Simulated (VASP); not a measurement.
# ZrBr (P-3m1) in VASP: further runs

The runs below take ZrBr through single point, with r2SCAN.

Program: VASP 6.6.1. These are calculated values, not measurements. Logs are shortened: lines on timing, memory, paths and dates and some standing lists are left out, and cuts for length are marked.

## Step 1: Starting point

It takes space group P-3m1 (No. 164, trigonal). Conventional cell: a = 3.454 Å, b = 3.454 Å, c = 9.989 Å, α = 90.00°, β = 90.00°, γ = 120.00°. Zr (site symmetry 3m) has 3 Br at 2.78 Å and 3 Zr at 3.17 Å as nearest neighbours. Br (site symmetry 3m) has 3 Zr at 2.78 Å as nearest neighbours.

The cell comes from a database or a generator and needn't be the stable form of this composition.

## Step 2: Single point, r2SCAN

The input, POSCAR:

```
ZrBr
1.0
    3.4543870000      0.0000000000      0.0000000000
   -1.7271935000      2.9915868965      0.0000000000
    0.0000000000      0.0000000000      9.9888640000
Zr Br
2 2
Direct
    0.6666670000      0.3333330000      0.6234830000
    0.3333330000      0.6666670000      0.3765170000
    0.6666670000      0.3333330000      0.1825810000
    0.3333330000      0.6666670000      0.8174190000
```

The input, INCAR.step1:

```
  ALGO = Normal
  EDIFF = 1E-4
  ENCUT = 520
  GGA = PE
  ISMEAR = -1
  LASPH = True
  LCHARG = False
  LREAL = False
  LWAVE = True
  NBANDS = 27
  NELM = 100
  PREC = Accurate
  SIGMA = 0.05
```

The input, INCAR.step2:

```
  ALGO = Normal
  EDIFF = 1E-6
  ENCUT = 520
  ISIF = 2
  ISMEAR = -1
  ISTART = 1
  LASPH = True
  LCHARG = True
  LELF = True
  LMIXTAU = True
  LREAL = False
  LVHAR = True
  LWAVE = False
  METAGGA = R2SCAN
  NBANDS = 27
  NELM = 100
  PREC = Accurate
  SIGMA = 0.05
```

The input, KPOINTS:

```
k-points
0
Gamma
  8 8 3
```

Potentials or basis: VASP PAW PBE potentials, release 64 (Zr_sv, Br).

Started as:

```console
cat potpaw_PBE.64/Zr_sv/POTCAR potpaw_PBE.64/Br/POTCAR > POTCAR
cp INCAR.step1 INCAR
mpirun -np 1 vasp_std > vasp.out
cp INCAR.step2 INCAR
mpirun -np 1 vasp_std > vasp.out
```

OUTCAR:

```text
EDIFF = 1E-6
   ENCUT = 520
   ISIF = 2
   ISMEAR = -1
   ISTART = 1
   LASPH = True
   LREAL = False
   METAGGA = R2SCAN
   NELM = 100
   PREC = Accurate

 ion  position               nearest neighbor table
   1  0.667  0.333  0.623-   4 2.78   4 2.78   4 2.78   2 3.17   2 3.17   2 3.17
   2  0.333  0.667  0.377-   3 2.78   3 2.78   3 2.78   1 3.17   1 3.17   1 3.17
   3  0.667  0.333  0.183-   2 2.78   2 2.78   2 2.78
   4  0.333  0.667  0.817-   1 2.78   1 2.78   1 2.78

  LATTYP: Found a hexagonal cell.
 ALAT       =     3.4543870000
 C/A-ratio  =     2.8916458984

  Lattice vectors:

 A1 = (   3.4543870000,   0.0000000000,   0.0000000000)
 A2 = (  -1.7271935000,   2.9915868965,   0.0000000000)
 A3 = (   0.0000000000,   0.0000000000,   9.9888640000)

Analysis of symmetry for initial positions (statically):
=====================================================================
 Subroutine PRICEL returns:
 Original cell was already a primitive cell.

 Routine SETGRP: Setting up the symmetry group for a
 hexagonal supercell.

 Subroutine GETGRP returns: Found 12 space group operations
 (whereof 12 operations were pure point group operations)
 out of a pool of 24 trial point group operations.

The static configuration has the point symmetry D_3d.

Analysis of symmetry for dynamics (positions and initial velocities):
=====================================================================
 Subroutine PRICEL returns:
 Original cell was already a primitive cell.

 Routine SETGRP: Setting up the symmetry group for a
 hexagonal supercell.

 Subroutine GETGRP returns: Found 12 space group operations
 (whereof 12 operations were pure point group operations)
 out of a pool of 24 trial point group operations.

The dynamic configuration has the point symmetry D_3d.

 Subroutine INISYM returns: Found 12 space group operations
 (whereof 12 operations are pure point group operations),
 and found     1 'primitive' translations

----------------------------------------------------------------------------------------

                                     Primitive cell

  volume of cell :     103.2259
[... 81 lines left out ...]
   NGXF,Y,Z  is equivalent  to a cutoff of  26.95, 26.95, 26.63 a.u.
 SYSTEM =  unknown system
   PREC   = accura    normal or accurate (medium, high low for compatibility)
   ISTART =      1    job   : 0-new  1-cont  2-samecut
   ICHARG =      0    charge: 1-file 2-atom 10-const
   ISPIN  =      1    spin polarized calculation?
   LNONCOLLINEAR =      F non collinear calculations
   LSORBIT =      F    spin-orbit coupling
   LASPH  =      T    aspherical Exc in radial PAW
   ENCUT  =  520.0 eV  38.22 Ry    6.18 a.u.   6.42  6.42 18.57*2*pi/ulx,y,z
   NELM   =    100;   NELMIN=  2; NELMDL=  0     # of ELM steps
   EDIFF  = 0.1E-05   stopping-criterion for ELM
   LREAL  =      F    real-space projection
   EDIFFG = 0.1E-04   stopping-criterion for IOM
   NSW    =      0    number of steps for IOM
   IBRION =     -1    ionic relax: 0-MD 1-quasi-New 2-CG
   NFREE  =      0    steps in history (QN), initial steepest desc. (CG)
   ISIF   =      2    stress and relaxation
   ISYM   =      2    0-nonsym 1-usesym 2-fastsym
   POTIM  = 0.5000    time-step for ionic-motion
   TEBEG  =    0.0;   TEEND  =   0.0 temperature during run
   PSTRESS=    0.0 pullay stress
   NELECT =      38.0000    total number of electrons
   NUPDOWN=      -1.0000    fix difference up-down
   EMIN   =  10.00;   EMAX   =-10.00  energy-range for DOS
   EFERMI =   0.00;   METHOD = LEGACY
   ISMEAR =    -1;   SIGMA  =   0.05  broadening in eV -4-tet -1-fermi 0-gaus
   EFERMI_NEDOS =   21; number of points for ismear=-14 and -15
   IALGO  =     38    algorithm
   IMIX   =      4    mixing-type and parameters
     AMIX     =   0.40;   BMIX     =  1.00
     AMIX_MAG =   1.60;   BMIX_MAG =  1.00
  volume/ion in A,a.u.               =      25.81       174.15
  Fermi-wavevector in a.u.,A,eV,Ry     =   1.173293  2.217202 18.730002  1.376616
  Thomas-Fermi vector in A             =   2.309708
   LORBIT       =      0    0 simple, 1 ext, 2 COOP (PROOUT), +10 PAW based schemes
   METAGGA = R2SCAN    functional components
   LHFCALC =     F    Hartree Fock is set to
   AEXX    =    0.0000 exact exchange contribution
   IVDW    =     0    specifies the selected vdW correction
   LEPSILON=     F    determine dielectric tensor
   LRPA    =     F    only Hartree local field effects (RPA)
 non-spin polarized calculation
  energy-cutoff  :      520.00
  volume of cell :      103.23
 maximum number of plane-waves:      2805
 NGX is ok and might be reduce to    28
   NGX = 13   NGY = 13   NGZ = 37

 number of electron      38.0000000 magnetization

 Free energy of the ion-electron system (eV)
  ---------------------------------------------------
  ext. energy  EPLUGINS =         0.00000000
  ---------------------------------------------------
  free energy    TOTEN  =       -76.40290904 eV

  energy without entropy =      -76.38213329  energy(sigma->0) =      -76.39252116

 E-fermi :   6.0151     XC(G=0): -10.2915

 val. band max:        5.9974313831   @ k =   0.2500  -0.0000   0.3333
 cond. band min:       6.0159670477   @ k =   0.0000   0.2500   0.3333
 fundamental gap:      0.0185356646
 Fermi energy:         6.0151139105

 k-point     1 :       0.0000    0.0000    0.0000
  band No.  band energies     occupation
      1     -45.0834      2.00000
      2     -45.0032      2.00000
      3     -22.6712      2.00000
      4     -22.2139      2.00000
      5     -22.2139      2.00000
      6     -22.2138      2.00000
[... 709 lines left out ...]
     26      10.1080      0.00000
     27      11.2112      0.00000

 [... further k-points ...]
[... 5 lines left out ...]
  --------------------------------------------------------------------------------------
  -------------------------------------------------------------------------------------
  Total       -0.0251079     -0.0251079     -0.0014951      0.0000000      0.0000000     -0.0000000
  in kB       -0.3897013     -0.3897013     -0.0232057      0.0000000      0.0000000     -0.0000000
  external PRESSURE =      -0.2675361 kB  Pullay stress =       0.0000000 kB

 VOLUME and BASIS-vectors are now :
 -----------------------------------------------------------------------------
  energy-cutoff  :      520.00
  volume of cell :      103.23
      direct lattice vectors                 reciprocal lattice vectors
     3.454387000  0.000000000  0.000000000     0.289486963  0.167135376  0.000000000
    -1.727193500  2.991586896  0.000000000     0.000000000  0.334270751  0.000000000
     0.000000000  0.000000000  9.988864000     0.000000000  0.000000000  0.100111484

 POSITION                                       TOTAL-FORCE (eV/Angst)
 -----------------------------------------------------------------------------------
      1.72720      0.99719      6.22789        -0.000000      0.000000      0.026006
     -0.00000      1.99439      3.76098         0.000000      0.000000     -0.026006
      1.72720      0.99719      1.82378        -0.000000     -0.000000     -0.001936
     -0.00000      1.99439      8.16509         0.000000      0.000000      0.001936
 -----------------------------------------------------------------------------------
    total drift:                                0.000000      0.000000      0.000000

  FREE ENERGIE OF THE ION-ELECTRON SYSTEM (eV)
  ---------------------------------------------------
  free  energy   TOTEN  =       -76.4029090381 eV

  energy  without entropy=      -76.3821332916  energy(sigma->0) =      -76.39252116
```

OSZICAR.step1:

```text
N       E                     dE             d eps       ncg     rms          rms(c)
DAV:   1     0.336497598721E+03    0.33650E+03   -0.19267E+04  1358   0.132E+03
DAV:   2     0.197312988051E+01   -0.33452E+03   -0.32730E+03  1659   0.355E+02
DAV:   3    -0.235846213396E+02   -0.25558E+02   -0.25243E+02  2176   0.795E+01
DAV:   4    -0.253660019866E+02   -0.17814E+01   -0.17771E+01  1872   0.183E+01
DAV:   5    -0.254553315589E+02   -0.89330E-01   -0.89279E-01  1979   0.308E+00    0.155E+01
DAV:   6    -0.243619535839E+02    0.10934E+01   -0.20247E+00  1456   0.792E+00    0.634E+00
DAV:   7    -0.241218102107E+02    0.24014E+00   -0.11269E+00  1636   0.505E+00    0.131E+00
DAV:   8    -0.241185659040E+02    0.32443E-02   -0.64132E-02  1905   0.173E+00    0.409E-01
DAV:   9    -0.241184675038E+02    0.98400E-04   -0.56517E-03  1648   0.506E-01    0.124E-01
DAV:  10    -0.241186107587E+02   -0.14325E-03   -0.59471E-04  1652   0.147E-01    0.510E-02
DAV:  11    -0.241186397233E+02   -0.28965E-04   -0.46756E-05   853   0.510E-02
   1 F= -.24118640E+02 E0= -.24107949E+02  d E =-.213811E-01
```

Wall time 2.6 min (1 thread of Intel Xeon 6975P-C (Granite Rapids), shared host); peak memory 0.28 GiB.

Results:

- Free energy: -76.4029 eV
- Pressure: 0.0 GPa
- Largest force: 0.026 eV/Å
- Band gap on the k mesh: none (metal or under the smearing width)

Forces in eV/Å, atoms in the order of the input:
```
Zr   0.000  0.000  0.026
Zr   0.000  0.000 -0.026
Br   0.000  0.000 -0.002
Br   0.000  0.000  0.002
```

Caveat: the PAW data sets were made with another functional, which shifts forces and pressure a little.

## Step 3: Single point, r2SCAN

POSCAR is that of step 2.

The input, INCAR.step1:

```
SYSTEM = ZrBr
PREC = Accurate
ENCUT = 520
ISMEAR = -1
SIGMA = 0.025
LREAL = .False.
LASPH = .True.
NELM = 60
NBANDS = 27
GGA = PE
ALGO = Normal
EDIFF = 1E-4
LWAVE = .True.
LCHARG = .False.
```

The input, INCAR.step2:

```
SYSTEM = ZrBr
PREC = Accurate
ENCUT = 520
EDIFF = 1E-6
ISMEAR = -1
SIGMA = 0.025
LREAL = .False.
LASPH = .True.
NELM = 60
ALGO = Normal
ISIF = 2
LWAVE = .False.
LCHARG = .True.
METAGGA = R2SCAN
LMIXTAU = .True.
LELF = .True.
LVHAR = .True.
NBANDS = 27
ISTART = 1
```

The input, KPOINTS:

```
regular mesh
0
Gamma
  8 8 3
  0 0 0
```

Potentials or basis: VASP PAW PBE potentials, release 64 (Zr_sv, Br).

Started as:

```console
cat potpaw_PBE.64/Zr_sv/POTCAR potpaw_PBE.64/Br/POTCAR > POTCAR
cp INCAR.step1 INCAR
mpirun -np 1 vasp_std > vasp.out
cp INCAR.step2 INCAR
mpirun -np 1 vasp_std > vasp.out
```

It took 2.6 min on 1 thread of Intel Xeon 6975P-C (Granite Rapids), shared host; peak memory 0.27 GiB.

The run converged. Its results:

* Free energy: -76.3940 eV
* Pressure: 0.0 GPa
* Largest force: 0.015 eV/Å
* Band gap on the k mesh: none (metal or under the smearing width)

Forces in eV/Å, atoms in the order of the input:
```
Zr   0.000  0.000  0.015
Zr   0.000  0.000 -0.015
Br   0.000  0.000 -0.003
Br   0.000  0.000  0.003
```

Levels at points of the mesh, in eV from the Fermi level:
```csv
k point,band 17,band 18,band 19,band 20,band 21,band 22
"(0.00, 0.00, 0.00)",-2.83,-1.53,0.58,0.58,0.82,1.00
"(0.50, 0.00, 0.00)",-1.77,-1.43,-1.41,0.73,1.36,3.26
```

Caveat: the PAW data sets were made with another functional, which shifts forces and pressure a little.
